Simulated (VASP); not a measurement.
# NaSrP3O9 (P1) in VASP: notebook

The runs below take NaSrP3O9 through single point, with PBEsol.

Program: VASP 6.6.1. These are calculated values, not measurements. Logs are shortened: lines on timing, memory, paths and dates and some standing lists are left out, and cuts for length are marked.

**1. The cell of the first run**

The typed cell holds 28 atoms: a = 7.061 Å, b = 7.396 Å, c = 8.212 Å, α = 82.41°, β = 79.82°, γ = 81.76°.

**2. Single point, PBEsol**

Input file INCAR:

```
ALGO = Normal
EDIFF = 1E-7
ENCUT = 520
GGA = PS
ISIF = 2
ISMEAR = -1
LASPH = T
LCHARG = T
LELF = T
LREAL = Auto
LVHAR = T
LWAVE = F
NBANDS = 106
NELM = 60
PREC = Accurate
SIGMA = 0.05
```

Input file KPOINTS:

```
k-points
0
Gamma
  1 1 1
```

Input file POSCAR:

```
NaSrP3O9
1.0
    7.0600875410      0.0601478638      0.0512598880
    0.9965706048      7.3283397939      0.0942375606
    1.3857668326      0.8024580836      8.0547294643
Na Sr P O
2 2 6 18
Direct
    0.4576305250      0.4934713054      0.2536569835
    0.5487686907      0.7918699186      0.7707578903
    0.0607340127      0.7339102579      0.5967953226
    1.0028135433      0.2389186632      0.2959727932
    0.7914309819      0.8212093184      0.2580772679
    0.2278860191      0.2577935952      0.7159178684
    0.8423907592      0.3869845074      0.8846294217
    0.1766906784      0.7203766959      0.0226893174
    0.6582853472      0.1534254992      0.6860811336
    0.3983871207      0.9263488918      0.1989367698
    0.1501194257      0.1144961288      0.6227167630
    0.8042136286      0.9655956778      0.3724992542
    0.4279987927      0.1696416581      0.7935181737
    0.6302097778      0.8918209101      0.1252745353
    0.2612071840      0.4426604353      0.6125215417
    0.8483662592      0.6335842077      0.3543514929
    0.0613778145      0.3095822584      0.8835156457
    1.0113535245      0.8655876858      0.1294130690
    0.7510301477      0.4000332068      0.0638636130
    0.1042851426      0.7463382188      0.8540102176
    0.8191610419      0.5692018794      0.8101662171
    0.2190188443      0.5228986910      0.1135849969
    0.6877124931      0.2595532235      0.8549248367
    0.3819703768      0.8081034144      0.0456957057
    0.7140791284      0.2741958539      0.5261948094
    0.2832006444      0.7894249948      0.3573912313
    0.7775667743      0.9749410540      0.6915397931
    0.3435309780      0.1252918323      0.1831325869
```

Potentials or basis: VASP PAW PBE potentials, release 64 (Na_pv, Sr_sv, P, O).

On the command line:

```sh
$ cat potpaw_PBE.64/Na_pv/POTCAR potpaw_PBE.64/Sr_sv/POTCAR potpaw_PBE.64/P/POTCAR potpaw_PBE.64/O/POTCAR > POTCAR
$ mpirun -np 1 vasp_gam > vasp.out
```

OUTCAR:

```text
EDIFF = 1E-7
   ENCUT = 520
   GGA = PS
   ISIF = 2
   ISMEAR = -1
   LASPH = T
   LREAL = Auto
   NELM = 60
   PREC = Accurate

 ion  position               nearest neighbor table
   1  0.458  0.493  0.254-  22 2.17   4 3.89
   2  0.549  0.792  0.771-  27 2.21  24 2.36  21 2.37   9 2.85   3 3.63
   3  0.061  0.734  0.597-  20 2.20  26 2.32  15 2.40  21 2.54  27 2.56  16 2.92  12 3.01  11 3.01
                             7 3.58   5 3.58   6 3.61   2 3.63   8 3.72  10 3.92   9 3.95   4 4.21
   4  0.003  0.239  0.296-  28 2.49  25 2.53  12 2.57  19 2.86  22 2.87  11 3.03  16 3.04  18 3.23
                            17 3.32  10 3.41   5 3.69   9 3.71   7 3.73   1 3.89   3 4.21   3 4.78
   5  0.791  0.821  0.258-  12 1.53  16 1.54  14 1.70  18 1.76  10 2.88   3 3.58   4 3.69
   6  0.228  0.258  0.716-  15 1.54  11 1.59  13 1.66  17 1.69   7 2.92   3 3.61
   7  0.842  0.387  0.885-  21 1.40  19 1.51  17 1.57  23 1.61   6 2.92   3 3.58   4 3.73
   8  0.177  0.720  0.023-  20 1.54  22 1.56  18 1.68  24 1.72   3 3.72
   9  0.658  0.153  0.686-  27 1.46  25 1.51  13 1.70  23 1.74   2 2.85   4 3.71   3 3.95
  10  0.398  0.926  0.199-  28 1.46  14 1.64  24 1.65  26 1.70   5 2.88   4 3.41   3 3.92
  11  0.150  0.114  0.623-   6 1.59   3 3.01   4 3.03
  12  0.804  0.966  0.372-   5 1.53   4 2.57   3 3.01
  13  0.428  0.170  0.794-   6 1.66   9 1.70
  14  0.630  0.892  0.125-  10 1.64   5 1.70
  15  0.261  0.443  0.613-   6 1.54   3 2.40
  16  0.848  0.634  0.354-   5 1.54   3 2.92   4 3.04
  17  0.061  0.310  0.884-   7 1.57   6 1.69   4 3.32
  18  0.011  0.866  0.129-   8 1.68   5 1.76   4 3.23
  19  0.751  0.400  0.064-   7 1.51   4 2.86
  20  0.104  0.746  0.854-   8 1.54   3 2.20
  21  0.819  0.569  0.810-   7 1.40   2 2.37   3 2.54
  22  0.219  0.523  0.114-   8 1.56   1 2.17   4 2.87
  23  0.688  0.260  0.855-   7 1.61   9 1.74
  24  0.382  0.808  0.046-  10 1.65   8 1.72   2 2.36
  25  0.714  0.274  0.526-   9 1.51   4 2.53
  26  0.283  0.789  0.357-  10 1.70   3 2.32
  27  0.778  0.975  0.692-   9 1.46   2 2.21   3 2.56
  28  0.344  0.125  0.183-  10 1.46   4 2.49

  LATTYP: Found a triclinic cell.
 ALAT       =     9.4654476201
 B/A-ratio  =     0.7814095182
 C/A-ratio  =     1.0394570246
 COS(alpha) =     0.0074103190
 COS(beta)  =     0.4310708989
 COS(gamma) =     0.6745465810

  Lattice vectors:

 A1 = (   6.0635169362,  -7.2681919301,  -0.0429776726)
 A2 = (  -0.9965706048,  -7.3283397939,  -0.0942375606)
 A3 = (   5.6743207084,  -0.7423102198,  -8.0034695763)

Analysis of symmetry for initial positions (statically):
=====================================================================
 Subroutine PRICEL returns:
 Original cell was already a primitive cell.

 Routine SETGRP: Setting up the symmetry group for a
 triclinic supercell.

 Subroutine GETGRP returns: Found  1 space group operations
 (whereof  1 operations were pure point group operations)
 out of a pool of  2 trial point group operations.

The static configuration has the point symmetry C_1 .

Analysis of symmetry for dynamics (positions and initial velocities):
=====================================================================
 Subroutine PRICEL returns:
 Original cell was already a primitive cell.

 Routine SETGRP: Setting up the symmetry group for a
 triclinic supercell.

 Subroutine GETGRP returns: Found  1 space group operations
 (whereof  1 operations were pure point group operations)
 out of a pool of  2 trial point group operations.

The dynamic configuration has the point symmetry C_1 .

 Subroutine INISYM returns: Found  1 space group operations
 (whereof  1 operations are pure point group operations),
 and found     1 'primitive' translations

----------------------------------------------------------------------------------------

                                     Primitive cell

  volume of cell :     415.2530

  direct lattice vectors                    reciprocal lattice vectors
     7.060087541  0.060147864  0.051259888     0.141966890 -0.019016156 -0.022530035
[... 44 lines left out ...]
   TEBEG  =    0.0;   TEEND  =   0.0 temperature during run
   PSTRESS=    0.0 pullay stress
   NELECT =     172.0000    total number of electrons
   NUPDOWN=      -1.0000    fix difference up-down
   EMIN   =  10.00;   EMAX   =-10.00  energy-range for DOS
   EFERMI =   0.00;   METHOD = LEGACY
   ISMEAR =    -1;   SIGMA  =   0.05  broadening in eV -4-tet -1-fermi 0-gaus
   EFERMI_NEDOS =   21; number of points for ismear=-14 and -15
   IALGO  =     38    algorithm
   IMIX   =      4    mixing-type and parameters
     AMIX     =   0.40;   BMIX     =  1.00
     AMIX_MAG =   1.60;   BMIX_MAG =  1.00
  volume/ion in A,a.u.               =      14.83       100.08
  Fermi-wavevector in a.u.,A,eV,Ry     =   1.220338  2.306104 20.262127  1.489224
  Thomas-Fermi vector in A             =   2.355559
   LORBIT       =      0    0 simple, 1 ext, 2 COOP (PROOUT), +10 PAW based schemes
   GGA     = PS    functional components
   LHFCALC =     F    Hartree Fock is set to
   AEXX    =    0.0000 exact exchange contribution
   IVDW    =     0    specifies the selected vdW correction
   LEPSILON=     F    determine dielectric tensor
   LRPA    =     F    only Hartree local field effects (RPA)
 non-spin polarized calculation
  energy-cutoff  :      520.00
  volume of cell :      415.25
 maximum number of plane-waves:      5583
 NGX is ok and might be reduce to    54
   NGX = 27   NGY = 27   NGZ = 31

 number of electron     172.0000012 magnetization

 Free energy of the ion-electron system (eV)
  ---------------------------------------------------
  ext. energy  EPLUGINS =         0.00000000
  ---------------------------------------------------
  free energy    TOTEN  =      -194.81502361 eV

  energy without entropy =     -194.81502361  energy(sigma->0) =     -194.81502361

 E-fermi :   2.5810     XC(G=0):  -8.9205

 val. band max:        1.2887303098   @ k =   0.0000   0.0000   0.0000
 cond. band min:       3.8573691576   @ k =   0.0000   0.0000   0.0000
 fundamental gap:      2.5686388478
 Fermi energy:         2.5809579145

 k-point     1 :       0.0000    0.0000    0.0000
  band No.  band energies     occupation
      1     -32.2248      2.00000
      2     -31.0346      2.00000
      3     -21.4058      2.00000
      4     -21.3534      2.00000
      5     -21.2842      2.00000
      6     -21.2111      2.00000
[... 90 lines left out ...]
     97       7.5230      0.00000
     98       7.7843      0.00000
 [bands above 98 left out]

------------------------ aborting loop because EDIFF is reached ----------------------------------------

  FORCE on cell =-STRESS in cart. coord.  units (eV):
  Direction    XX          YY          ZZ          XY          YZ          ZX
  --------------------------------------------------------------------------------------
  -------------------------------------------------------------------------------------
  Total      -17.3967924     -1.6736238    -10.7394738      0.4859129     -0.3938438      2.1635604
  in kB      -67.1223285     -6.4573700    -41.4362872      1.8748058     -1.5195741      8.3477004
  external PRESSURE =     -38.3386619 kB  Pullay stress =       0.0000000 kB

 VOLUME and BASIS-vectors are now :
 -----------------------------------------------------------------------------
  energy-cutoff  :      520.00
  volume of cell :      415.25
      direct lattice vectors                 reciprocal lattice vectors
     7.060087541  0.060147864  0.051259888     0.141966890 -0.019016156 -0.022530035
     0.996570605  7.328339794  0.094237561    -0.001067640  0.136774604 -0.013442585
     1.385766833  0.802458084  8.054729464    -0.000890979 -0.001479198  0.124451316

 POSITION                                       TOTAL-FORCE (eV/Angst)
 -----------------------------------------------------------------------------------
      4.07420      3.84740      2.11310         0.678964     -0.463811      0.137488
      5.73160      6.45460      6.31100         0.145463     -0.647102      0.173280
      1.98720      5.86090      4.87930        -1.568163      0.502540     -0.918627
      0.66811      1.98855      2.40664        -1.000605      0.736120     -0.197245
      6.76360      6.27280      2.19670         5.139612      0.959775      0.932186
      2.85790      2.47740      5.80250        -1.580831     -1.028018     -2.528067
[... 20 lines left out ...]
      7.41960      7.74640      5.70190        -0.809532     -2.076724      1.100804
      2.80400      1.08580      1.50450        -0.613235      0.990622      0.426896
 -----------------------------------------------------------------------------------
    total drift:                               -0.006712     -0.007284      0.010125

  FREE ENERGIE OF THE ION-ELECTRON SYSTEM (eV)
  ---------------------------------------------------
  free  energy   TOTEN  =      -194.8150236128 eV

  energy  without entropy=     -194.8150236127  energy(sigma->0) =     -194.81502361
```

Run time: 4.3 min. Hardware: 1 thread of Intel Xeon 8259CL, shared host; peak memory 0.45 GiB.

What came out:

```yaml
Free_energy: -194.8150 eV
Pressure: -3.8 GPa
Largest_force: 7.798 eV/Å
```

Forces on the atoms (eV/Å):
```
Na   0.679 -0.464  0.137
Na   0.145 -0.647  0.173
Sr  -1.568  0.503 -0.919
Sr  -1.001  0.736 -0.197
P    5.140  0.960  0.932
P   -1.581 -1.028 -2.528
P   -3.292 -3.009  5.656
P   -1.749 -0.920  1.964
P    1.939  4.879  1.401
P   -2.316 -4.550  1.727
O    2.030  2.393  1.617
O   -1.643 -0.069 -1.236
O   -1.936 -0.819 -1.928
O    2.464 -0.937  3.325
O    0.008 -1.483  0.683
O   -2.101  0.335 -1.647
O    2.318 -2.202 -1.282
O   -0.593 -1.368 -0.420
O    1.446 -0.687  2.784
O    3.435  0.094  2.874
O   -0.281  5.431 -5.590
O   -1.182  2.269 -1.412
O    1.357 -1.518 -2.989
O   -2.866 -0.063 -1.656
O   -1.339  0.259  0.789
O    3.908  2.993 -3.786
O   -0.810 -2.077  1.101
O   -0.613  0.991  0.427
```

Caveat: the k points lie up to 0.91 Å⁻¹ apart; the atoms stand as in a frame of molecular dynamics; the PAW data sets were made with another functional, which shifts forces and pressure a little.

**3. Single point, PBEsol**

Input file INCAR:

```
PREC = Accurate ; ENCUT = 520
EDIFF = 1E-6 ; ISMEAR = -1
SIGMA = 0.05 ; LREAL = Auto
LASPH = True ; NELM = 100
ALGO = Normal ; ISIF = 2
LWAVE = False ; LCHARG = False
GGA = PS ; NBANDS = 106
```

Input file KPOINTS:

```
Automatic mesh
0
Gamma
  1 1 1
```

Input file POSCAR:

```
NaSrP3O9
1.0
    7.0600875410      0.0601478638      0.0512598880
    0.9965706048      7.3283397939      0.0942375606
    1.3857668326      0.8024580836      8.0547294643
Na Sr P O
2 2 6 18
Direct
    0.4972373124      0.2968037628      0.3452060831
    0.4385202644      0.7824097650      0.7726999572
   -0.0296390343      0.7771546412      0.6264868557
    1.0976260061      0.2184975266      0.2714858580
    0.8495590187      0.7414292119      0.2694915117
    0.2019163332      0.2621450437      0.6426095259
    0.8607581575      0.3581167382      0.9111081406
    0.1927541860      0.7190283051      0.0276930429
    0.6244315522      0.1790605927      0.6855497133
    0.4408992767      0.8051562830      0.2223443502
    0.1841927021      0.0942288974      0.5698488598
    0.7653061683      0.8757201475      0.3916636524
    0.3804810955      0.2476253397      0.7276794335
    0.6406557499      0.6971072592      0.1955579486
    0.1817226178      0.4464947287      0.5327439443
    0.9344491696      0.5387999471      0.3140173806
    0.0578418627      0.2675314888      0.8368777061
    1.0305665975      0.8531110044      0.1630319401
    0.8406041689      0.2302939313      0.0774710546
    0.1401928537      0.8276763559      0.8681750964
    0.8608708878      0.5663475102      0.9043879970
    0.2061542013      0.5173328396      0.0791436108
    0.6899230931      0.2768640118      0.8210385786
    0.3774918868      0.7958021804      0.0363706011
    0.7247892797      0.2677503197      0.5046246759
    0.2991488907      0.7375550683      0.3593367454
    0.6389836169      0.9686066670      0.7293685862
    0.4524718796      0.0123777710      0.1650880886
```

Potentials or basis: VASP PAW PBE potentials, release 64 (Na_pv, Sr_sv, P, O).

On the command line:

```sh
$ cat potpaw_PBE.64/Na_pv/POTCAR potpaw_PBE.64/Sr_sv/POTCAR potpaw_PBE.64/P/POTCAR potpaw_PBE.64/O/POTCAR > POTCAR
$ mpirun -np 1 vasp_gam > vasp.out
```

Wall time 3.8 min (1 thread of Intel Xeon 8259CL, shared host); peak memory 0.45 GiB.

The run converged. Its results:

```yaml
Free_energy: -194.7488 eV
Pressure: -2.1 GPa
Largest_force: 6.620 eV/Å
```

Forces in eV/Å, atoms in the order of the input:
```
Na   0.747 -0.031 -0.890
Na   0.765 -0.269 -1.373
Sr   0.463 -0.187  0.347
Sr  -1.253  0.498 -0.887
P    0.465 -2.912  0.330
P   -1.881  3.150  2.076
P   -1.819 -0.878  3.778
P   -3.983  0.918  0.784
P    0.746  0.350 -2.216
P   -0.013  5.789 -3.211
O   -0.633 -1.323 -1.065
O    0.105 -0.030  1.082
O    4.163 -0.693 -0.155
O    3.786 -1.148  0.159
O   -0.109 -1.801  1.057
O   -1.438  3.158 -0.065
O    2.428 -1.369 -4.438
O   -1.441 -2.625 -0.619
O   -0.311  2.289 -0.509
O   -0.854 -1.645 -0.995
O   -1.473 -1.655 -1.432
O    0.239 -0.169 -0.709
O    0.689  1.200  0.335
O    2.047 -1.147  0.837
O   -1.822 -1.754  3.884
O   -0.612 -0.470  1.835
O    1.151  2.172 -0.860
O   -0.153  0.583  2.920
```

Stress tensor (GPa, compression positive):
```
 2.57  0.09  0.41
 0.09 -7.87  2.81
 0.41  2.81 -0.97
```

Levels at points of the mesh, in eV from the Fermi level:
```
           k point  band 82  band 83  band 84  band 85  band 86  band 87  band 88  band 89  band 90  band 91
(0.00, 0.00, 0.00)    -1.95    -1.83    -1.62    -1.51    -1.29     2.09     3.24     3.86     4.18     4.52
```

Caveat: the k points lie up to 0.91 Å⁻¹ apart; the atoms stand as in a frame of molecular dynamics; the PAW data sets were made with another functional, which shifts forces and pressure a little.

**4. Single point, PBEsol**

Input file INCAR:

```
SYSTEM = NaSrP3O9
ALGO = Normal
EDIFF = 1E-6
ENCUT = 520
GGA = PS
ISIF = 2
ISMEAR = -1
LASPH = .TRUE.
LCHARG = .FALSE.
LREAL = Auto
LWAVE = .FALSE.
NBANDS = 106
NELM = 80
PREC = Accurate
SIGMA = 0.05
```

Input file KPOINTS:

```
k-points
0
G
  1 1 1
  0 0 0
```

Input file POSCAR:

```
NaSrP3O9
1.0
    7.0600875410      0.0601478638      0.0512598880
    0.9965706048      7.3283397939      0.0942375606
    1.3857668326      0.8024580836      8.0547294643
Na Sr P O
2 2 6 18
Direct
    0.5727191159      0.4310132831      0.2361997197
    0.4277654018      0.7309088494      0.6192503111
   -0.1334579077      0.7356427091      0.7377176216
    1.1019512860      0.2097269158      0.2172946907
    0.8454657771      0.6827113069      0.3004600566
    0.1597393898      0.2607300054      0.6468548994
    0.8331882383      0.2176673097      0.9162416268
    0.1798553829      0.7037674765      0.0302008036
    0.5693083810      0.1539437720      0.6753063594
    0.4220166219      0.8829964389      0.2212186086
    0.2136639794      0.1291405388      0.5257132145
    0.8343893776      0.7605756572      0.4574150523
    0.3361792492      0.2453299654      0.7418682674
    0.6657134270      0.7655745813      0.1774149870
    0.0892094529      0.4777123909      0.6187183201
    0.8378170732      0.4927649369      0.3096214015
    0.0040449714      0.1265822910      0.8019343018
    1.0160571340      0.7940480133      0.1745046663
    0.8386580806      0.1385418565      0.1063914856
    0.1416753297      0.7457088751      0.8411286789
    0.7911842580      0.4273762883      0.9365639303
    0.2340250685      0.5068632419      0.1180844558
    0.6454923241      0.1908569700      0.8499014487
    0.3276829806      0.8280449571      0.0468507443
    0.6772893238      0.2508269197      0.5230399018
    0.3137129101      0.8197202417      0.3830011534
    0.5528534559      0.9539952044      0.6931776713
    0.4241302402      0.0910338275      0.1808974879
```

On the command line:

```sh
$ cat potpaw_PBE.64/Na_pv/POTCAR potpaw_PBE.64/Sr_sv/POTCAR potpaw_PBE.64/P/POTCAR potpaw_PBE.64/O/POTCAR > POTCAR
$ mpirun -np 1 vasp_gam > vasp.out
```

Wall time 3.6 min (1 thread of Intel Xeon 8259CL, shared host); peak memory 0.44 GiB.

Results (log left out):

```
Free energy   : -195.7786 eV
Pressure      : -2.2 GPa
Largest force : 7.779 eV/Å
```

Forces in eV/Å, atoms in the order of the input:
```
Na  -0.216 -0.748 -0.495
Na  -0.570  0.068  0.082
Sr  -0.534 -0.872  0.348
Sr  -1.136  1.150  0.791
P   -0.142  6.247 -2.867
P   -0.813  4.043  1.661
P   -1.753  4.024  6.422
P   -1.445 -2.435  0.097
P   -0.449  0.925  1.643
P    3.009  0.673 -2.887
O   -1.006 -0.789 -2.765
O   -0.558  1.219  0.866
O    2.406  0.416  0.209
O   -2.313  1.145  1.394
O    0.266 -4.642  0.428
O    0.431 -5.606 -0.530
O    2.074  0.967 -2.376
O   -1.693 -1.698  0.095
O   -0.423 -0.459 -3.403
O    1.847 -0.677  4.212
O    1.044 -0.198 -1.774
O   -0.345  1.234 -1.910
O   -1.590 -1.361 -1.469
O    4.077  2.079  0.867
O   -0.968 -0.077  1.030
O   -0.264 -1.321  0.376
O    0.697 -1.023  0.006
O    0.366 -2.286 -0.053
```

Stress tensor (GPa, compression positive):
```
-0.48  2.23 -1.14
 2.23 -1.03  3.51
-1.14  3.51 -5.07
```

Levels at points of the mesh, in eV from the Fermi level:
| k point | band 83 | band 84 | band 85 | band 86 | band 87 | band 88 | band 89 | band 90 |
| --- | --- | --- | --- | --- | --- | --- | --- | --- |
| (0.00, 0.00, 0.00) | -2.43 | -2.27 | -1.89 | -1.23 | 1.77 | 2.93 | 3.52 | 4.28 |

Caveat: the k points lie up to 0.91 Å⁻¹ apart; the atoms stand as in a frame of molecular dynamics; the PAW data sets were made with another functional, which shifts forces and pressure a little.

**5. The runs side by side**

| cell | pressure (GPa) | largest force (eV/Å) |
| --- | --- | --- |
| as given, atomic positions A | -3.8 | 7.80 |
| as given, atomic positions B | -2.1 | 6.62 |
| as given, atomic positions C | -2.2 | 7.78 |

Alike in all rows: task single point; level PBEsol; potentials or basis VASP PAW PBE potentials, release 64 (Na_pv, Sr_sv, P, O); no spin polarisation; k mesh 1 × 1 × 1; cutoff (eV) 520; smearing fermi-dirac 0.05 eV.

Caveats: all runs use coarse meshes; the atoms stand as in a frame of molecular dynamics; the PAW data sets were made with another functional, which shifts forces and pressure a little.

Absolute energies hang on the potentials; compare differences alone.
